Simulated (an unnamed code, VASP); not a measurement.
# BeCo in two plane-wave programs, part 2 of 3

Wanted: the spread between two codes on one cell, functional and k mesh. The cell is taken from a series of runs on this material, whose earlier steps may have relaxed, scaled, displaced or heated it; both programs get it as it stands.

VASP 6.6.1 and the unnamed code.

So far: Set-up; the unnamed code: relaxation of cell and atoms, PBEsol, pair 1.

### 3. VASP: relaxation of cell and atoms, PBEsol, pair 1

Level of this step: PBEsol, spin-polarised from a ferromagnetic start; plane waves and PAW (Be, Co) (VASP).

The same cell, functional, mesh and smearing now go to VASP, with its own data sets.

Lines of VASP's logs that name or quote its potential files are left out.

Input file INCAR:

```
SYSTEM = BeCo
PREC = Accurate
ENCUT = 600
EDIFF = 1E-07
NELM = 200
ISMEAR = 0
SIGMA = 0.1
LREAL = .FALSE.
ALGO = Normal
GGA = PS
NBANDS = 13
ISPIN = 2
MAGMOM = 0.02 -0.4
LASPH = .TRUE.
LMAXMIX = 4
LORBIT = 11
LWAVE = .FALSE.
LCHARG = .FALSE.
ISIF = 3
IBRION = 2
NSW = 80
EDIFFG = -0.005
GGA_COMPAT = .FALSE.
NELMIN = 4
KPAR = 2
```

Input file POSCAR:

```
BeCo
1.0
    2.5669820000      0.0000000000      0.0000000000
    0.0000000000      2.5669820000      0.0000000000
    0.0000000000      0.0000000000      2.5669820000
Be Co
1 1
Direct
    0.0000000000      0.0000000000      0.0000000000
    0.5000000000      0.5000000000      0.5000000000
```

Input file KPOINTS:

```
Automatic mesh
0
Gamma
14 14 14
0 0 0
```

PAW data sets: Be and Co (PBE family, release 64).

The run is started by

```sh
$ mpirun -np 2 vasp_std
```

Numbers of over 12 decimals in the logs are rounded to 6 here.

The log of the run:

```text
[banner, memory and clock lines left out]
running    2 mpi-ranks, on    1 nodes
 distrk:  each k-point on    1 cores,    2 groups
 distr:  one band on    1 cores,    1 groups

 POSCAR found type information on POSCAR BeCo
 POSCAR found :  2 types and       2 ions
|                                                                             |
|               ----> ADVICE to this user running VASP <----                  |
|                                                                             |
|     You enforced a specific xc type in the INCAR file but a different       |
|     [... a line on the potential file left out ...]
|     I HOPE YOU KNOW WHAT YOU ARE DOING!                                     |
|                                                                             |

 LDA part: xc-table for (Slater+PW92), standard interpolation
 POSCAR, INCAR and KPOINTS ok, starting setup
 FFT: planning ... GRIDC
 FFT: planning ... GRID_SOFT
 FFT: planning ... GRID
 WAVECAR not read
 entering main loop
       N       E                     dE             d eps       ncg     rms          rms(c)
DAV:   1     0.354565290014E+02    0.35457E+02   -0.57715E+03  6360   0.109E+03
DAV:   2    -0.136695584232E+02   -0.49126E+02   -0.45245E+02  6445   0.189E+02
DAV:   3    -0.154080226478E+02   -0.17385E+01   -0.17081E+01  7575   0.401E+01
DAV:   4    -0.154246333848E+02   -0.16611E-01   -0.16604E-01  7429   0.360E+00
DAV:   5    -0.154250630042E+02   -0.42962E-03   -0.42960E-03  7853   0.566E-01    0.159E+01
DAV:   6    -0.168855716235E+02   -0.14605E+01   -0.75562E+01  7700   0.109E+02    0.180E+01
DAV:   7    -0.124654281330E+02    0.44201E+01   -0.38192E+01  7665   0.629E+01    0.263E+00
DAV:   8    -0.124083665609E+02    0.57062E-01   -0.22745E-01  7594   0.465E+00    0.156E+00
DAV:   9    -0.123911938570E+02    0.17173E-01   -0.77048E-02  9662   0.245E+00    0.575E-01
DAV:  10    -0.123917526688E+02   -0.55881E-03   -0.18477E-03  7261   0.437E-01    0.279E-01
DAV:  11    -0.123921004516E+02   -0.34778E-03   -0.13106E-03  9060   0.344E-01    0.965E-02
DAV:  12    -0.123920753560E+02    0.25096E-04   -0.89604E-05  8194   0.106E-01    0.407E-02
DAV:  13    -0.123920721604E+02    0.31956E-05   -0.51468E-06  7493   0.266E-02    0.121E-02
DAV:  14    -0.123920722013E+02   -0.40916E-07   -0.11688E-06  7418   0.110E-02    0.543E-03
DAV:  15    -0.123920723159E+02   -0.11463E-06   -0.23387E-07  3933   0.485E-03    0.147E-03
DAV:  16    -0.123920723482E+02   -0.32272E-07   -0.36580E-08  3510   0.148E-03
   1 F= -.12392072E+02 E0= -.12387942E+02  d E =-.123921E+02  mag=    -0.3651
 curvature:   0.00 expect dE= 0.000E+00 dE for cont linesearch  0.000E+00
 trial: gam= 0.00000 g(F)=  0.000E+00 g(S)=  0.738E-04 ort = 0.000E+00 (trialstep = 0.100E+01)
 search vector abs. value=  0.738E-04
 bond charge predicted
       N       E                     dE             d eps       ncg     rms          rms(c)
DAV:   1    -0.123930039446E+02   -0.93163E-03   -0.12094E-02  7360   0.155E+00    0.259E-01
DAV:   2    -0.123933910448E+02   -0.38710E-03   -0.24831E-02  7605   0.187E+00    0.264E-01
DAV:   3    -0.123921193574E+02    0.12717E-02   -0.86791E-03  7630   0.112E+00    0.396E-02
DAV:   4    -0.123920949805E+02    0.24377E-04   -0.44947E-05  7092   0.601E-02    0.144E-02
DAV:   5    -0.123920942233E+02    0.75712E-06   -0.31663E-06  9109   0.135E-02    0.301E-03
DAV:   6    -0.123920941676E+02    0.55782E-07   -0.69993E-08  4823   0.231E-03
   2 F= -.12392094E+02 E0= -.12387975E+02  d E =-.218194E-04  mag=    -0.3644
 trial-energy change:   -0.000022  1 .order   -0.000013   -0.000074    0.000047
 step:   0.6987(harm=  0.6098)  dis= 0.00000  next Energy=   -12.392101 (dE=-0.287E-04)
 bond charge predicted
       N       E                     dE             d eps       ncg     rms          rms(c)
DAV:   1    -0.123921842128E+02   -0.89989E-04   -0.10884E-03  7305   0.466E-01    0.781E-02
DAV:   2    -0.123922191711E+02   -0.34958E-04   -0.22793E-03  7600   0.566E-01    0.798E-02
DAV:   3    -0.123921027539E+02    0.11642E-03   -0.78959E-04  7630   0.340E-01    0.120E-02
DAV:   4    -0.123921001571E+02    0.25968E-05   -0.40039E-06  7034   0.178E-02    0.442E-03
DAV:   5    -0.123921000524E+02    0.10473E-06   -0.27005E-07  6148   0.409E-03    0.845E-04
DAV:   6    -0.123921000886E+02   -0.36247E-07   -0.23873E-08  3330   0.144E-03
   3 F= -.12392100E+02 E0= -.12387978E+02  d E =-.277404E-04  mag=    -0.3647
 curvature:  -0.29 expect dE=-0.638E-07 dE for cont linesearch -0.638E-07
 trial: gam= 0.00000 g(F)=  0.291E-64 g(S)=  0.221E-06 ort =-0.404E-05 (trialstep = 0.940E+00)
 search vector abs. value=  0.221E-06
 reached required accuracy - stopping structural energy minimisation
```

OUTCAR, selected parts (step 3):

```text
ion  position               nearest neighbor table
   1  0.000  0.000  0.000-   2 2.22   2 2.22   2 2.22   2 2.22   2 2.22   2 2.22   2 2.22   2 2.22

  LATTYP: Found a simple cubic cell.
 ALAT       =     2.5669820000

 Subroutine GETGRP returns: Found 48 space group operations
 (whereof 48 operations were pure point group operations)

The static configuration has the point symmetry O_h .

 Found    120 irreducible k-points:

   k-points           NKPTS =    120   k-points in BZ     NKDIM =    120   number of bands    NBANDS=     13

   dimension x,y,z NGX =    24 NGY =   24 NGZ =   24
   dimension x,y,z NGXF=    48 NGYF=   48 NGZF=   48

   ENCUT  =  600.0 eV  44.10 Ry    6.64 a.u.   5.13  5.13  5.13*2*pi/ulx,y,z

   NELECT =      11.0000    total number of electrons

 k-points in reciprocal lattice and weights: Automatic mesh
   0.00000000  0.00000000  0.00000000       0.000
   0.07142857  0.00000000  0.00000000       0.002
   0.14285714  0.00000000  0.00000000       0.002
   0.21428571  0.00000000  0.00000000       0.002
   0.28571429  0.00000000  0.00000000       0.002
   0.35714286  0.00000000  0.00000000       0.002
   0.42857143  0.00000000  0.00000000       0.002
   0.50000000  0.00000000  0.00000000       0.001
   0.07142857  0.07142857  0.00000000       0.004
[...]
0.50000000  0.50000000  0.42857143       0.002
   0.50000000  0.50000000  0.50000000       0.000

 average (electrostatic) potential at core
       1 -29.2944       2 -78.5619

 E-fermi :   9.1992

 spin component 1
 k-point     1 :       0.0000    0.0000    0.0000
  band No.  band energies     occupation
      1      -0.5385      1.00000
      2       6.5174      1.00000
      3       6.5174      1.00000
      4       9.4142      0.00118
      5       9.4142      0.00118
      6       9.4142      0.00118
      7      17.0951      0.00000
      8      17.0951      0.00000
    ...

 k-point     2 :       0.0714    0.0000    0.0000
  band No.  band energies     occupation
      1      -0.4320      1.00000
      2       6.5282      1.00000
      3       6.5424      1.00000
      4       9.3325      0.02972
      5       9.3325      0.02972
      6       9.4195      0.00092
      7      16.5104      0.00000
      8      17.2788      0.00000
    ...

 k-point     3 :       0.1429    0.0000    0.0000
  band No.  band energies     occupation
      1      -0.1173      1.00000
      2       6.5443      1.00000
      3       6.6132      1.00000
      4       9.1164      0.87934
      5       9.1164      0.87933
      6       9.4344      0.00044
      7      15.2014      0.00000
      8      17.8007      0.00000
      9      17.8007      0.00000
     10      24.8664      0.00000
    ...

 k-point     4 :       0.2143    0.0000    0.0000
  band No.  band energies     occupation
      1       0.3906      1.00000
      2       6.5146      1.00000
      3       6.7173      1.00000
      4       8.8316      1.00000
      5       8.8316      1.00000
      6       9.4559      0.00014
      7      13.7472      0.00000
      8      18.5929      0.00000
      9      18.5929      0.00000
     10      24.8661      0.00000
    ...

 k-point     5 :       0.2857    0.0000    0.0000
  band No.  band energies     occupation
      1       1.0647      1.00000
      2       6.3518      1.00000
      3       6.8357      1.00000
      4       8.5451      1.00000
      5       8.5451      1.00000
      6       9.4798      0.00004
      7      12.4613      0.00000
      8      19.5757      0.00000
      9      19.5757      0.00000
     10      24.8651      0.00000
    ...

 k-point     6 :       0.3571    0.0000    0.0000
  band No.  band energies     occupation
      1       1.8566      1.00000
      2       5.9657      1.00000
      3       6.9451      1.00000
      4       8.3078      1.00000
      5       8.3078      1.00000
      6       9.5015      0.00001
      7      11.5240      0.00000
      8      20.6508      0.00000
      9      20.6508      0.00000
     10      24.8636      0.00000
    ...

  Total        0.0017471      0.0017471      0.0017471      0.0000000     -0.0000000      0.0000000
  in kB        0.1657532      0.1657532      0.1657532      0.0000000     -0.0000000      0.0000000
  external PRESSURE =       0.1657532 kB  Pullay stress =       0.0000000 kB

  energy-cutoff  :      600.00
  volume of cell :       16.89
      direct lattice vectors                 reciprocal lattice vectors
     2.565599991  0.000000000  0.000000000     0.389772374 -0.000000000  0.000000000
     0.000000000  2.565599991  0.000000000    -0.000000000  0.389772374  0.000000000
    -0.000000000 -0.000000000  2.565599991    -0.000000000 -0.000000000  0.389772374

 POSITION                                       TOTAL-FORCE (eV/Angst)
 -----------------------------------------------------------------------------------
      0.00000      0.00000      0.00000         0.000000      0.000000      0.000000
      1.28280      1.28280      1.28280        -0.000000     -0.000000      0.000000
 -----------------------------------------------------------------------------------
    total drift:                                0.000000     -0.000000     -0.000000

  FREE ENERGIE OF THE ION-ELECTRON SYSTEM (eV)
  ---------------------------------------------------
  free  energy   TOTEN  =       -12.3921000886 eV

  energy  without entropy=      -12.3838560493  energy(sigma->0) =      -12.38797807

 reached required accuracy - stopping structural energy minimisation

 total charge
# of ion       s       p       d       tot
------------------------------------------
    1        0.468   0.761   0.000   1.229
    2        0.495   0.602   7.450   8.548
--------------------------------------------------
tot          0.963   1.363   7.450   9.777

 magnetization (x)
# of ion       s       p       d       tot
------------------------------------------
    1        0.005   0.017   0.000   0.022
    2       -0.001  -0.001  -0.386  -0.388
--------------------------------------------------
tot          0.004   0.016  -0.386  -0.366

[... 6 further parts left out ...]
```

The cell holds one magnetic atom, so no antiferromagnetic order fits into it. The run keeps the 48 symmetry operations of its start, so it cannot find a distortion of lower symmetry.

### 4. Comparison

Known differences besides the potentials themselves: VASP starts from the moments at which the unnamed code ended; the data sets hold 21 valence electrons in the unnamed code (on norm-conserving files, of PseudoDojo where its log says so) and 11 in VASP; the cutoff is 1306.15 eV in the unnamed code and 600 eV in VASP; the unnamed code adds a Pulay correction to the stress that steers its cell, VASP none; site moments are counted in spheres of each program's own size. Total energies have different zeros and are not compared.

Both answers:

```
                                         quantity  unnamed  VASP  difference
                                      volume (Å³)   16.91  16.89     +0.16 %
edge a after relaxation, in the typed setting (Å)   2.567  2.566     +0.05 %
                                total moment (μB)   -0.38  -0.36       -0.01
                               moment on Co2 (μB)   -0.40  -0.39       -0.01
```

### 5. The unnamed code: relaxation of cell and atoms, PBEsol, pair 2

The relaxed volume is the usual yardstick between codes: in a stiff, nearly cubic crystal its relative difference is about their pressure difference at one cell divided by the bulk modulus.

The cell is taken from a series of runs on this material, whose earlier steps may have relaxed, scaled, displaced or heated it; both programs get it as it stands.

Input file input.yaml:

```yaml
crystal:
  lattice:
    - [2.5669819336, 0.0, 0.0]
    - [0.0, 2.5669819336, 0.0]
    - [0.0, 0.0, 2.5669819336]
  atoms:
    - { symbol: Be, position: [0.0, 0.0, 0.0] }
    - { symbol: Co, position: [0.5, 0.5, 0.5], spin: -0.44 }
kpoints:
  mp_grid: { grid: [16, 16, 16] }
hamiltonian:
  xc: pbesol
  pseudopotentials: { kind: nc, accuracy: standard }
scf:
  occupations: { method: gaussian, width: 0.15 }
output:
  forces: true
  stress: true
  eigenvalues: true
  populations: true
magnetization:
  spin_polarized: true
relax:
  adjacent_minimum: "off"
  f_tol: 0.001
  max_steps: 60
  cell: { stress_tol: 0.01 }
```

The run is started by

```sh
$ dft run input.yaml --threads 4 --pin off --max-ram 7168MiB --backend cpu --events-out ev --progress --plain --runs-dir out
```

The log of the run:

```text
[...]
Crystal: 2 atoms, lattice volume = 16.915 Å³
Basis set: ecut = 1306.14654 eV, 1839 PW (Γ), exchange–correlation on 64×64×64 points (8 copies of the dense FFT grid, shifted against one another)
Bands: 15, of which v1, the nominal top of the filled ones, is band 11 counted from 1 (10 counted from 0)
Symmetry: 48 space group operations
[...]
cell:  # Å, volume = 16.9253 Å³
    - [2.567512, 0, 0]
    - [0, 2.567512, 0]
    - [0, 0, 2.567512]
  atoms:
    - { symbol: Be, position: [0, 0, 0] }
    - { symbol: Co, position: [0.5, 0.5, 0.5] }
--- Löwdin populations: 2 sites ---
  site symbol       q [e]    m [muB]
     0     Be      3.0524     0.0049
     1     Co     17.2138    -0.4201
  spilling = 0.034944 (of n_electrons = 21.000000)
[key lines of the parts left out:]
SCF converged after 8 iterations
Magnetization: -0.3911 μB (10.3044 up, 10.6956 down)
Free energy (F): -4537.102029 eV
Fermi energy:    15.727284 eV
P = ⅓ Tr σ = 0.0011 GPa (0.011 kbar)
```

Elapsed: 26 s, on 4 threads of Arm Neoverse V2, shared host.

### 6. VASP: relaxation of cell and atoms, PBEsol, pair 2

The same cell, functional, mesh and smearing now go to VASP, with its own data sets.

INCAR: that of step 3 with these lines changed.

```diff
@@ -6,3 +6,3 @@
 ISMEAR = 0
-SIGMA = 0.1
+SIGMA = 0.15
 LREAL = .FALSE.
@@ -12,3 +12,3 @@
 ISPIN = 2
-MAGMOM = 0.02 -0.4
+MAGMOM = 0.02 -0.41
 LASPH = .TRUE.
```

POSCAR is that of step 3.

Input file KPOINTS:

```
Automatic mesh
0
Gamma
16 16 16
0 0 0
```

The run is started by

```sh
$ mpirun -np 2 vasp_std
```

The log of the run:

```text
[banner, memory and clock lines left out]
running    2 mpi-ranks, on    1 nodes
[...]
[... a notice as in an earlier step ...]

 LDA part: xc-table for (Slater+PW92), standard interpolation
 POSCAR, INCAR and KPOINTS ok, starting setup
[...]
entering main loop
       N       E                     dE             d eps       ncg     rms          rms(c)
DAV:   1     0.347416018888E+02    0.34742E+02   -0.57721E+03  8753   0.109E+03
DAV:   2    -0.136849826481E+02   -0.48427E+02   -0.44543E+02  8950   0.187E+02
DAV:   3    -0.154145210325E+02   -0.17295E+01   -0.17084E+01 10505   0.401E+01
DAV:   4    -0.154312513823E+02   -0.16730E-01   -0.16725E-01 10214   0.361E+00
[...]
DAV:  16    -0.123979346804E+02   -0.35174E-06   -0.37489E-07  6750   0.567E-03    0.464E-03
DAV:  17    -0.123979348432E+02   -0.16283E-06   -0.35324E-07  4970   0.586E-03    0.172E-03
DAV:  18    -0.123979348581E+02   -0.14905E-07   -0.11327E-07  4895   0.306E-03
   1 F= -.12397935E+02 E0= -.12388078E+02  d E =-.123979E+02  mag=    -0.3613
[...]
DAV:   3    -0.123979617530E+02    0.81213E-03   -0.55243E-03 10420   0.895E-01    0.313E-02
DAV:   4    -0.123979469688E+02    0.14784E-04   -0.28037E-05  9636   0.473E-02    0.118E-02
DAV:   5    -0.123979465730E+02    0.39583E-06   -0.20035E-06 12684   0.107E-02    0.236E-03
DAV:   6    -0.123979465238E+02    0.49134E-07   -0.44683E-08  5655   0.195E-03
   2 F= -.12397947E+02 E0= -.12388097E+02  d E =-.116657E-04  mag=    -0.3599
 trial-energy change:   -0.000012  1 .order   -0.000007   -0.000046    0.000032
 step:   0.6704(harm=  0.5863)  dis= 0.00000  next Energy=   -12.397952 (dE=-0.168E-04)
[...]
N       E                     dE             d eps       ncg     rms          rms(c)
DAV:   1    -0.123980134695E+02   -0.66897E-04   -0.80622E-04 10090   0.401E-01    0.676E-02
DAV:   2    -0.123980414572E+02   -0.27988E-04   -0.17187E-03 10470   0.491E-01    0.701E-02
DAV:   3    -0.123979526886E+02    0.88769E-04   -0.60111E-04 10435   0.296E-01    0.103E-02
DAV:   4    -0.123979507544E+02    0.19342E-05   -0.29939E-06  9616   0.153E-02    0.393E-03
DAV:   5    -0.123979506780E+02    0.76403E-07   -0.20044E-07  7767   0.354E-03
   3 F= -.12397951E+02 E0= -.12388097E+02  d E =-.158199E-04  mag=    -0.3604
[...]
reached required accuracy - stopping structural energy minimisation
```

OUTCAR, selected parts (step 6):

```text
  Total        0.0020269      0.0020269      0.0020269      0.0000000      0.0000000     -0.0000000
  in kB        0.1922193      0.1922193      0.1922193      0.0000000      0.0000000     -0.0000000
  external PRESSURE =       0.1922193 kB  Pullay stress =       0.0000000 kB

 POSITION                                       TOTAL-FORCE (eV/Angst)
 -----------------------------------------------------------------------------------
      0.00000      0.00000      0.00000         0.000000     -0.000000      0.000000
      1.28297      1.28297      1.28297        -0.000000      0.000000      0.000000
 -----------------------------------------------------------------------------------
    total drift:                                0.000000     -0.000000     -0.000000

  FREE ENERGIE OF THE ION-ELECTRON SYSTEM (eV)
  ---------------------------------------------------
  free  energy   TOTEN  =       -12.3979506780 eV

  energy  without entropy=      -12.3782434359  energy(sigma->0) =      -12.38809706

 magnetization (x)
# of ion       s       p       d       tot
------------------------------------------
    1        0.005   0.016   0.000   0.021
    2       -0.000  -0.001  -0.381  -0.382
--------------------------------------------------
tot          0.004   0.015  -0.381  -0.361

[... 1 part as in an earlier step ...]

[... 3 further parts left out ...]
[key lines of the parts left out:]
E-fermi :   9.1989
```

### 7. Differences

What differs besides the data sets and the points named for the pairs above, as far as they apply: the data sets hold 21 valence electrons in the unnamed code (on norm-conserving files, of PseudoDojo where its log says so) and 11 in VASP. Total energies have different zeros and are not compared.

Compared:

```
                                         quantity  unnamed  VASP  difference
                                      volume (Å³)   16.93  16.89     +0.18 %
edge a after relaxation, in the typed setting (Å)   2.567  2.566     +0.06 %
                                total moment (μB)   -0.39  -0.36       -0.03
                               moment on Co2 (μB)   -0.41  -0.38       -0.03
```

[end of part 2 of 3]

[Lines on the potential files, build, host, timing and source positions are cut from VASP's logs without a mark.]

[Logs are printed without paths, hosts, clocks, repeated set-up lines and the standing remarks that a program may print on its own settings, such as how far it seeks lower states.]

[Hosts, paths, dates, database ids (printed as entryN), source tags and the programs' standing remarks are cut or masked in the printed files.]

[VASP runs that did not converge can be left out without a line of their own.]
